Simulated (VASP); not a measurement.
## CaPb3 under changes of volume

One of the cells (29.835 Å³/atom); the others are scaled copies at fixed shape and fractional positions:

```
Pb Ca
1.0
     4.92339    0.00000    0.00000
     0.00000    4.92339    0.00000
     0.00000    0.00000    4.92339
Pb Ca
3 1
Direct
  0.50000 0.50000 0.00000
  0.50000 0.00000 0.50000
  0.00000 0.50000 0.50000
  0.00000 0.00000 0.00000
```

| Quantity | Value |
| --- | --- |
| Program | VASP 6.6.1 |
| Functional | PBE |
| Potentials or basis | VASP PAW PBE potentials, release 64 (Pb_d, Ca_sv) |
| Cutoff | 520 eV |
| k mesh | 6 × 6 × 6 |
| Occupations | fermi-dirac, width 0.05 eV |
| Spin | no spin polarisation |

```tsv
volume (Å³/atom)	energy over the lowest point (meV/atom)	pressure (GPa)
27.495	43.44	5.0
28.080	27.15	3.8
28.665	?	?
29.835	1.95	0.9
30.420	0.00	0.1
31.006	0.72	-0.6
```

Problem. What does the run at 28.665 Å³/atom give?

Solution. Energy over the lowest point 15.11 meV/atom; pressure 2.7 GPa.

Worked out: A Birch-Murnaghan fit of order 3 (a polynomial in V^(-2/3)) to the other rows has its minimum at 30.55 Å³/atom with B0 = V·E''(V) = 37 GPa and B' = 5.2. It gives 15.12 meV/atom at 28.665 Å³/atom, against the run's 15.11, and -dE/dV = 2.8 GPa, against 2.7.

Energies are extrapolated to zero smearing.

Time and hardware: 6 timed runs behind this (PBE equation of state; inputs of 4 atoms) took 29 to 54 s of wall time each (median 45 s), on one MPI rank of Intel Xeon Platinum 8559C (Emerald Rapids). Launch command: `mpirun -np 1 vasp_std > vasp.out`. The hosts were shared with other jobs, which can slow a run.
